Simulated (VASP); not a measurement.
**CrO2: structure and properties in VASP**

Wanted: the relaxed cell of CrO2 and its properties. The steps: first try, full relaxation (AM05), second relaxation, density, ELF and potential (AM05), band structure (AM05), density of states (AM05), vibrations at Γ (AM05), volume scan with AM05, fit for AM05, independent-particle dielectric function (AM05) and total and projected DOS (AM05), changed input. The start is a cell from a database of measured crystal structures.

Main program and level: VASP 6.6.1; AM05, spin-polarised from an antiferromagnetic start; plane waves and PAW (Cr_pv, O).

### Step 1. The starting structure

Symmetry: P4_2/mnm, No. 136, tetragonal system. Conventional cell: a = 4.421 Å, b = 4.421 Å, c = 2.917 Å, α = 90.00°, β = 90.00°, γ = 90.00°. Nearest to Cr lie 6 O at 1.88 to 1.92 Å. O has 3 Cr at 1.88 to 1.92 Å nearest. Farther neighbours and most contacts between anions are not listed.

Structure file:

```xyz
6
Lattice="4.4210 0.0000 0.0000 0.0000 4.4210 0.0000 0.0000 0.0000 2.9170" Properties=species:S:1:pos:R:3 pbc="T T T"
Cr    2.2105    2.2105    1.4585
Cr    0.0000    0.0000    0.0000
O     3.5412    0.8798    1.4585
O     3.0903    3.0903    0.0000
O     0.8798    3.5412    1.4585
O     1.3307    1.3307    0.0000
```

### Step 2. First try

This run is made with a changed input; what comes of it follows.

INCAR reads:

```
SYSTEM = CrO2
PREC = Accurate
ENCUT = 520
EDIFF = 1E-06
NELM = 87
ISMEAR = 0
SIGMA = 0.05
LREAL = .FALSE.
ALGO = Normal
GGA = AM
NBANDS = 33
ISPIN = 2
MAGMOM = 3 -3 0 0 0 0
LMAXMIX = 4
LORBIT = 11
LWAVE = .FALSE.
LCHARG = .FALSE.
KPAR = 2
IBRION = 2
NSW = 30
ISIF = 3
EDIFFG = -0.01
ICHARG = 11
```

POSCAR reads:

```
CrO2
1.0
    4.4210000000      0.0000000000      0.0000000000
    0.0000000000      4.4210000000      0.0000000000
    0.0000000000      0.0000000000      2.9170000000
Cr O
2 4
Direct
    0.5000000000      0.5000000000      0.5000000000
    0.0000000000      0.0000000000      0.0000000000
    0.8010000000      0.1990000000      0.5000000000
    0.6990000000      0.6990000000      0.0000000000
    0.1990000000      0.8010000000      0.5000000000
    0.3010000000      0.3010000000      0.0000000000
```

KPOINTS reads:

```
Automatic mesh
0
Gamma
5 5 7
0 0 0
```

The projector-augmented-wave data sets are Cr_pv and O (PBE family, release 64).

Run with:

```
> mpirun -np 2 vasp_std
```

What it wrote:

```text
[banner, memory and clock lines left out]
running    2 mpi-ranks, on    1 nodes
[...]
|                                                                             |
|               ----> ADVICE to this user running VASP <----                  |
|                                                                             |
|     You enforced a specific xc type in the INCAR file but a different       |
|     [... a line on the potential file left out ...]
|     I HOPE YOU KNOW WHAT YOU ARE DOING!                                     |
|                                                                             |

 LDA part: xc-table for (Slater+PW92), standard interpolation
 Spin polarized Harris functional dynamics is a good joke ...
|                                                                             |
|     EEEEEEE  RRRRRR   RRRRRR   OOOOOOO  RRRRRR      ###     ###     ###     |
|     E        R     R  R     R  O     O  R     R     ###     ###     ###     |
|     E        R     R  R     R  O     O  R     R     ###     ###     ###     |
|     EEEEE    RRRRRR   RRRRRR   O     O  RRRRRR       #       #       #      |
|     E        R   R    R   R    O     O  R   R                               |
|     E        R    R   R    R   O     O  R    R      ###     ###     ###     |
|     EEEEEEE  R     R  R     R  OOOOOOO  R     R     ###     ###     ###     |
|                                                                             |
|     Spin polarized Harris functional dynamics is a good joke ...            |
|                                                                             |
|       ---->  I REFUSE TO CONTINUE WITH THIS SICK JOB ... BYE!!! <----       |
|                                                                             |

1
1
```

Elapsed: 3 s, on 2 MPI ranks of Intel Xeon Platinum 8488C (Sapphire Rapids), shared host.

Lines that name or quote the potential files are left out of all logs, and their timing lines are given in words.

The input was rejected at the start.

VASP's message: “Spin polarized Harris functional dynamics is a good joke ...”. No number of this run is used.

Settings moved from the usual: NELM = 87, NSW = 30 and ICHARG = 11.

### Step 3. Full relaxation (AM05)

The start need not lie at this functional's minimum. ISIF = 3 frees volume, shape and positions, and EDIFFG sets the threshold on forces and stress at which the search stops.

INCAR: that of step 2 with these lines changed.

```diff
@@ -4,3 +4,3 @@
 EDIFF = 1E-06
-NELM = 87
+NELM = 100
 ISMEAR = 0
@@ -19,5 +19,4 @@
 IBRION = 2
-NSW = 30
+NSW = 60
 ISIF = 3
 EDIFFG = -0.01
-ICHARG = 11
```

POSCAR is that of step 2.

KPOINTS is that of step 2.

Run with:

```
> mpirun -np 2 vasp_std
```

What it wrote:

```text
[banner, memory and clock lines left out]
running    2 mpi-ranks, on    1 nodes
 distrk:  each k-point on    1 cores,    2 groups
 distr:  one band on    1 cores,    1 groups

 POSCAR found type information on POSCAR CrO
 POSCAR found :  2 types and       6 ions
|                                                                             |
|               ----> ADVICE to this user running VASP <----                  |
|                                                                             |
|     You enforced a specific xc type in the INCAR file but a different       |
|     [... a line on the potential file left out ...]
|     I HOPE YOU KNOW WHAT YOU ARE DOING!                                     |
|                                                                             |

 LDA part: xc-table for (Slater+PW92), standard interpolation
 POSCAR, INCAR and KPOINTS ok, starting setup
 FFT: planning ... GRIDC
 FFT: planning ... GRID_SOFT
 FFT: planning ... GRID
 WAVECAR not read
 entering main loop
       N       E                     dE             d eps       ncg     rms          rms(c)
DAV:   1     0.590787689767E+03    0.59079E+03   -0.26241E+04  3168   0.164E+03
DAV:   2    -0.126368349343E+02   -0.60342E+03   -0.55404E+03  3473   0.485E+02
DAV:   3    -0.649260436636E+02   -0.52289E+02   -0.51040E+02  3331   0.154E+02
DAV:   4    -0.660241610471E+02   -0.10981E+01   -0.10909E+01  3770   0.225E+01
DAV:   5    -0.660554473096E+02   -0.31286E-01   -0.31271E-01  4052   0.343E+00    0.430E+01
DAV:   6    -0.595091515481E+02    0.65463E+01   -0.76477E+01  3568   0.925E+01    0.397E+01
DAV:   7    -0.539372449093E+02    0.55719E+01   -0.49985E+01  3445   0.965E+01    0.186E+01
DAV:   8    -0.516119122570E+02    0.23253E+01   -0.59717E+00  3377   0.224E+01    0.773E+00
DAV:   9    -0.511823555464E+02    0.42956E+00   -0.89830E-01  4018   0.987E+00    0.261E+00
DAV:  10    -0.511904194582E+02   -0.80639E-02   -0.15631E-01  4032   0.280E+00    0.162E+00
DAV:  11    -0.511955237196E+02   -0.51043E-02   -0.23059E-02  3850   0.175E+00    0.102E+00
DAV:  12    -0.511903763374E+02    0.51474E-02   -0.70195E-03  3818   0.102E+00    0.464E-01
DAV:  13    -0.511898959154E+02    0.48042E-03   -0.23365E-03  4084   0.406E-01    0.187E-01
DAV:  14    -0.511898506876E+02    0.45228E-04   -0.16356E-04  4074   0.105E-01    0.104E-01
DAV:  15    -0.511897870189E+02    0.63669E-04   -0.15839E-04  3389   0.175E-01    0.406E-02
DAV:  16    -0.511897904595E+02   -0.34406E-05   -0.19079E-05  3473   0.449E-02    0.220E-02
DAV:  17    -0.511897918071E+02   -0.13477E-05   -0.11920E-05  3796   0.401E-02    0.165E-02
DAV:  18    -0.511897901372E+02    0.16700E-05   -0.36158E-06  3351   0.231E-02    0.418E-03
DAV:  19    -0.511897902082E+02   -0.71026E-07   -0.99035E-07  1756   0.668E-03
   1 F= -.51189790E+02 E0= -.51185602E+02  d E =-.511898E+02  mag=    -0.0000
 curvature:   0.00 expect dE= 0.000E+00 dE for cont linesearch  0.000E+00
 trial: gam= 0.00000 g(F)=  0.594E-01 g(S)=  0.183E+00 ort = 0.000E+00 (trialstep = 0.100E+01)
 search vector abs. value=  0.243E+00
 bond charge predicted
       N       E                     dE             d eps       ncg     rms          rms(c)
DAV:   1    -0.526388952645E+02   -0.14491E+01   -0.56985E+01  3168   0.663E+01    0.135E+01
DAV:   2    -0.516296168259E+02    0.10093E+01   -0.44637E+00  3168   0.256E+01    0.702E+00
DAV:   3    -0.513695858717E+02    0.26003E+00   -0.13133E+00  4014   0.150E+01    0.497E+00
DAV:   4    -0.512153276246E+02    0.15426E+00   -0.51455E-01  3218   0.814E+00    0.107E+00
DAV:   5    -0.512109712898E+02    0.43563E-02   -0.24935E-02  3323   0.127E+00    0.554E-01
DAV:   6    -0.512085467103E+02    0.24246E-02   -0.31613E-03  3869   0.443E-01    0.237E-01
DAV:   7    -0.512083810031E+02    0.16571E-03   -0.43273E-04  4100   0.140E-01    0.706E-02
DAV:   8    -0.512083856824E+02   -0.46792E-05   -0.98935E-05  3879   0.702E-02    0.414E-02
DAV:   9    -0.512083849819E+02    0.70048E-06   -0.12450E-05  3498   0.307E-02    0.224E-02
DAV:  10    -0.512083849319E+02    0.49971E-07   -0.49258E-06  3232   0.148E-02
   2 F= -.51208385E+02 E0= -.51206632E+02  d E =-.185947E-01  mag=    -0.0000
[... from here on, the cycles between the ionic steps are left out ...]
   3 F= -.51261639E+02 E0= -.51259442E+02  d E =-.718487E-01  mag=     0.0000
   4 F= -.51275318E+02 E0= -.51273531E+02  d E =-.136796E-01  mag=    -0.0000
   5 F= -.51275320E+02 E0= -.51273538E+02  d E =-.136816E-01  mag=    -0.0000
   6 F= -.51275456E+02 E0= -.51273571E+02  d E =-.135578E-03  mag=     0.0000
   7 F= -.51275851E+02 E0= -.51274014E+02  d E =-.530383E-03  mag=     0.0000
   8 F= -.51275852E+02 E0= -.51274017E+02  d E =-.531497E-03  mag=    -0.0000
   9 F= -.51275926E+02 E0= -.51274110E+02  d E =-.741340E-04  mag=     0.0000
  10 F= -.51275907E+02 E0= -.51274127E+02  d E =-.554237E-04  mag=     0.0000
 curvature:  -1.08 expect dE=-0.670E-04 dE for cont linesearch -0.519E-04
 ZBRENT: interpolating
 opt :   1.5342  next Energy=   -51.275934 (dE=-0.819E-04)
 bond charge predicted
       N       E                     dE             d eps       ncg     rms          rms(c)
DAV:   1    -0.512760427814E+02   -0.13517E-03   -0.79690E-03  3168   0.634E-01    0.126E-01
DAV:   2    -0.512759535012E+02    0.89280E-04   -0.15447E-04  3408   0.106E-01    0.787E-02
DAV:   3    -0.512759437001E+02    0.98010E-05   -0.12471E-05  3674   0.295E-02    0.282E-02
DAV:   4    -0.512759394880E+02    0.42122E-05   -0.33203E-06  3440   0.143E-02    0.226E-02
DAV:   5    -0.512759383892E+02    0.10988E-05   -0.12855E-06  1796   0.117E-02    0.107E-02
DAV:   6    -0.512759381901E+02    0.19910E-06   -0.74070E-07  1590   0.114E-02
  11 F= -.51275938E+02 E0= -.51274141E+02  d E =-.862233E-04  mag=     0.0000
 curvature:  -0.55 expect dE=-0.302E-05 dE for cont linesearch -0.981E-06
 trial: gam= 0.00000 g(F)=  0.707E-06 g(S)=  0.480E-05 ort =-0.149E-04 (trialstep = 0.968E+00)
 search vector abs. value=  0.551E-05
 reached required accuracy - stopping structural energy minimisation
```

Run time: 4.6 min. Hardware: 2 MPI ranks; peak memory 0.45 GiB; 9.1 min of CPU time.

OUTCAR, selected parts (step 3):

```text
ion  position               nearest neighbor table
   1  0.500  0.500  0.500-   3 1.88   5 1.88   4 1.92   6 1.92   4 1.92   6 1.92
   2  0.000  0.000  0.000-   4 1.88   6 1.88   5 1.92   3 1.92   3 1.92   5 1.92
   3  0.801  0.199  0.500-   1 1.88   2 1.92   2 1.92
   4  0.699  0.699  0.000-   2 1.88   1 1.92   1 1.92
   5  0.199  0.801  0.500-   1 1.88   2 1.92   2 1.92
   6  0.301  0.301  0.000-   2 1.88   1 1.92   1 1.92

  LATTYP: Found a simple tetragonal cell.
 ALAT       =     4.4210000000
 C/A-ratio  =     0.6598054739

 Subroutine GETGRP returns: Found 16 space group operations
 (whereof  8 operations were pure point group operations)

The static configuration has the point symmetry D_2h.
 The point group associated with its full space group is D_4h.

 Found     24 irreducible k-points:

   k-points           NKPTS =     24   k-points in BZ     NKDIM =     24   number of bands    NBANDS=     33

   dimension x,y,z NGX =    36 NGY =   36 NGZ =   24
   dimension x,y,z NGXF=    72 NGYF=   72 NGZF=   48

   ENCUT  =  520.0 eV  38.22 Ry    6.18 a.u.   8.22  8.22  5.42*2*pi/ulx,y,z

   NELECT =      48.0000    total number of electrons

 k-points in reciprocal lattice and weights: Automatic mesh
   0.00000000  0.00000000  0.00000000       0.006
   0.20000000  0.00000000  0.00000000       0.023
   0.40000000  0.00000000  0.00000000       0.023
   0.20000000  0.20000000  0.00000000       0.023
   0.40000000  0.20000000  0.00000000       0.046
   0.40000000  0.40000000  0.00000000       0.023
   0.00000000  0.00000000  0.14285714       0.011
   0.20000000  0.00000000  0.14285714       0.046
   0.40000000  0.00000000  0.14285714       0.046
[...]
0.40000000  0.20000000  0.42857143       0.091
   0.40000000  0.40000000  0.42857143       0.046

 average (electrostatic) potential at core
       1 -71.1616       2 -71.1616       3 -69.4786       4 -69.4786       5 -69.4786
       6 -69.4786

 E-fermi :   5.8673

 spin component 1
 k-point     1 :       0.0000    0.0000    0.0000
  band No.  band energies     occupation
    ...
     21       4.4697      1.00000
     22       4.7232      1.00000
     23       4.8429      1.00000
     24       5.0793      1.00000
     25       5.8045      0.96221
     26       6.3449      0.00000
     27       6.7035      0.00000
     28       7.8815      0.00000
     29       8.3129      0.00000
     30      10.0613      0.00000
    ...

 k-point     2 :       0.2000    0.0000    0.0000
  band No.  band energies     occupation
    ...
     20       3.7229      1.00000
     21       4.0445      1.00000
     22       4.6434      1.00000
     23       5.1147      1.00000
     24       5.3523      1.00000
     25       6.0718      0.00000
     26       6.7700      0.00000
     27       6.9378      0.00000
     28       8.1354      0.00000
     29       8.2210      0.00000
    ...

 k-point     3 :       0.4000    0.0000    0.0000
  band No.  band energies     occupation
    ...
     20       3.1401      1.00000
     21       3.8757      1.00000
     22       4.2324      1.00000
     23       5.3315      1.00000
     24       5.6718      1.00000
     25       6.4400      0.00000
     26       7.1267      0.00000
     27       7.3175      0.00000
     28       7.9323      0.00000
     29       8.9933      0.00000
    ...

 k-point     4 :       0.2000    0.2000    0.0000
  band No.  band energies     occupation
    ...
     20       3.6753      1.00000
     21       3.7294      1.00000
     22       4.6159      1.00000
     23       5.0871      1.00000
     24       5.2360      1.00000
     25       6.3310      0.00000
     26       6.4655      0.00000
     27       7.3271      0.00000
     28       8.1308      0.00000
     29       8.4694      0.00000
    ...

 k-point     5 :       0.4000    0.2000    0.0000
  band No.  band energies     occupation
    ...
     20       3.2412      1.00000
     21       3.4511      1.00000
     22       4.0607      1.00000
     23       5.2825      1.00000
     24       5.3385      1.00000
     25       6.6538      0.00000
     26       6.7282      0.00000
     27       7.3164      0.00000
     28       8.0286      0.00000
     29       9.0014      0.00000
    ...

 k-point     6 :       0.4000    0.4000    0.0000
  band No.  band energies     occupation
    ...
     20       3.1534      1.00000
     21       3.3560      1.00000
     22       3.8188      1.00000
     23       4.9991      1.00000
     24       5.1002      1.00000
     25       6.3056      0.00000
     26       6.9072      0.00000
     27       6.9325      0.00000
     28       8.1698      0.00000
     29       9.0738      0.00000
    ...

  Total       -0.0143676     -0.0143676      0.0135870     -0.0000000      0.0000000      0.0000000
  in kB       -0.4124480     -0.4124480      0.3900398     -0.0000000      0.0000000      0.0000000
  external PRESSURE =      -0.1449521 kB  Pullay stress =       0.0000000 kB

  energy-cutoff  :      520.00
  volume of cell :       55.81
      direct lattice vectors                 reciprocal lattice vectors
     4.429641696 -0.000000000  0.000000000     0.225751893  0.000000000  0.000000000
    -0.000000000  4.429641696  0.000000000     0.000000000  0.225751893  0.000000000
     0.000000000  0.000000000  2.844389890     0.000000000  0.000000000  0.351569243

 POSITION                                       TOTAL-FORCE (eV/Angst)
 -----------------------------------------------------------------------------------
      2.21482      2.21482      1.42219        -0.000000     -0.000000      0.000000
      0.00000      0.00000      0.00000        -0.000000     -0.000000      0.000000
      3.56553      0.86411      1.42219        -0.001354      0.001354      0.000000
      3.07893      3.07893      0.00000         0.001354      0.001354      0.000000
      0.86411      3.56553      1.42219         0.001354     -0.001354      0.000000
      1.35071      1.35071      0.00000        -0.001354     -0.001354     -0.000000
 -----------------------------------------------------------------------------------
    total drift:                                0.000000      0.000000      0.000000

  FREE ENERGIE OF THE ION-ELECTRON SYSTEM (eV)
  ---------------------------------------------------
  free  energy   TOTEN  =       -51.2759381901 eV

  energy  without entropy=      -51.2723434522  energy(sigma->0) =      -51.27414082

 reached required accuracy - stopping structural energy minimisation

 total charge
# of ion       s       p       d       tot
------------------------------------------
    1        0.368   6.497   4.112  10.977
    2        0.368   6.497   4.112  10.977
    3        1.569   3.457   0.000   5.026
    4        1.569   3.457   0.000   5.026
    5        1.569   3.457   0.000   5.026
    6        1.569   3.457   0.000   5.026
--------------------------------------------------
tot          7.011  26.822   8.224  42.057

 magnetization (x)
# of ion       s       p       d       tot
------------------------------------------
    1        0.007   0.015   1.707   1.729
    2       -0.007  -0.015  -1.707  -1.729
    3        0.001   0.033   0.000   0.034
    4       -0.001  -0.033   0.000  -0.034
    5        0.001   0.033   0.000   0.034
    6       -0.001  -0.033   0.000  -0.034
--------------------------------------------------
tot          0.000   0.000  -0.000  -0.000

[... 4 further parts left out ...]
```

CONTCAR:

```
CrO2
   1.00000000000000
     4.4296416964977867   -0.0000000000000000    0.0000000000000000
    -0.0000000000000000    4.4296416964977867    0.0000000000000000
     0.0000000000000000    0.0000000000000000    2.8443898898252900
  Cr              O
     2     4
Direct
     0.5000000000000000    0.5000000000000000    0.5000000000000000
     0.0000000000000000    0.0000000000000000    0.0000000000000000
     0.8049250752922423    0.1950749247077576    0.5000000000000000
     0.6950749247077577    0.6950749247077577    0.0000000000000000
     0.1950749247077576    0.8049250752922423    0.5000000000000000
     0.3049250752922424    0.3049250752922424    0.0000000000000000
```

The magnetic state follows from one typed start and may not be the lowest. The k-mesh is coarse for a metal. LASPH is off, so gradient terms of the non-spherical density inside the spheres are left out; for open d or f shells this can shift gaps and moments. The PAW data sets were made with PBE, which is usual practice but a small mismatch for other functionals. Oxides and halides of Cr are often magnetic insulators, and a metal at this level, without U or exact exchange, may be an artefact. The run keeps the 16 symmetry operations of its start, so it cannot find a distortion of lower symmetry.

The steps of the relaxation:

| step | energy less that of the first step (eV) | largest force (eV/Å) | pressure (GPa) | volume (Å³) |
| --- | --- | --- | --- | --- |
| 1 | 0.0000 | 0.5546 | -6.83 | 57.01 |
| 2 | -0.0186 | 0.2526 | 10.62 | 53.73 |
| 3 | -0.0718 | 0.2051 | 2.01 | 55.17 |
| 4 | -0.0855 | 0.0556 | 0.74 | 55.67 |
| 5 | -0.0855 | 0.0564 | 0.71 | 55.67 |
| 6 | -0.0857 | 0.0263 | -0.79 | 55.97 |
| 7 | -0.0861 | 0.0119 | -0.12 | 55.83 |
| 8 | -0.0861 | 0.0133 | 0.00 | 55.83 |
| 9 | -0.0861 | 0.0063 | -0.15 | 55.82 |
| 10 | -0.0861 | 0.0038 | 0.08 | 55.80 |
| 11 | -0.0861 | 0.0019 | -0.01 | 55.81 |

| conventional cell, symmetrised | before | after | change |
| --- | --- | --- | --- |
| a (Å) | 4.421 | 4.430 | +0.2 % |
| b (Å) | 4.421 | 4.430 | +0.2 % |
| c (Å) | 2.917 | 2.844 | -2.5 % |
| volume (Å³/atom) | 9.50 | 9.30 | -2.1 % |

The atoms that moved most (Å, as changes of fractional coordinates times the final cell):

| atom | dx | dy | dz | length |
| --- | --- | --- | --- | --- |
| O6 | 0.017 | 0.017 | 0.000 | 0.025 |
| O3 | 0.017 | -0.017 | 0.000 | 0.025 |
| O5 | -0.017 | 0.017 | 0.000 | 0.025 |
| O4 | -0.017 | -0.017 | 0.000 | 0.025 |

The relaxed structure:

```
Cr O
1.0
     4.42964    0.00000    0.00000
     0.00000    4.42964    0.00000
     0.00000    0.00000    2.84439
Cr O
2 4
Direct
  0.50000 0.50000 0.50000
  0.00000 0.00000 0.00000
  0.80493 0.19507 0.50000
  0.69507 0.69507 0.00000
  0.19507 0.80493 0.50000
  0.30493 0.30493 0.00000
```

Numbers from this step:

```
electrons                       : 48
bands                           : 33
irreducible k-points            : 24
symmetry operations             : 16
free energy (TOTEN)             : -51.2759 eV
energy at zero smearing         : -51.2741 eV
Fermi energy                    : 5.867 eV
pressure                        : -0.01450 GPa
metallic                        : yes
SCF cycles over all ionic steps : 86
```

Spin moment in the PAW sphere by atom:

| atom | spin moment in the PAW sphere (μB) |
| --- | --- |
| Cr1 | 1.73 |
| Cr2 | -1.73 |
| O3 | 0.03 |
| O4 | -0.03 |
| O5 | 0.03 |
| O6 | -0.03 |

It ends with a largest force of 0.002 eV/Å and a pressure of -0.01 GPa. The volume lies -2.1 % from that of the database's start, which holds the thermal and zero-point expansion of its experiment.

(Continued in part 2 of 8.)

[Lines on the potential files, build, host, timing and source positions are cut from VASP's logs without a mark.]

[Logs are printed without paths, hosts, clocks, repeated set-up lines and the standing remarks that a program may print on its own settings, such as how far it seeks lower states.]

[Hosts, paths, dates, database ids (printed as entryN), source tags and the programs' standing remarks are cut or masked in the printed files.]

[A measured line is paired with the nearest computed mode of its activity, which favours agreement.]

[In band tables of VASP the shares of atoms and orbitals are scaled to a sum of 1 inside the atoms' spheres.]
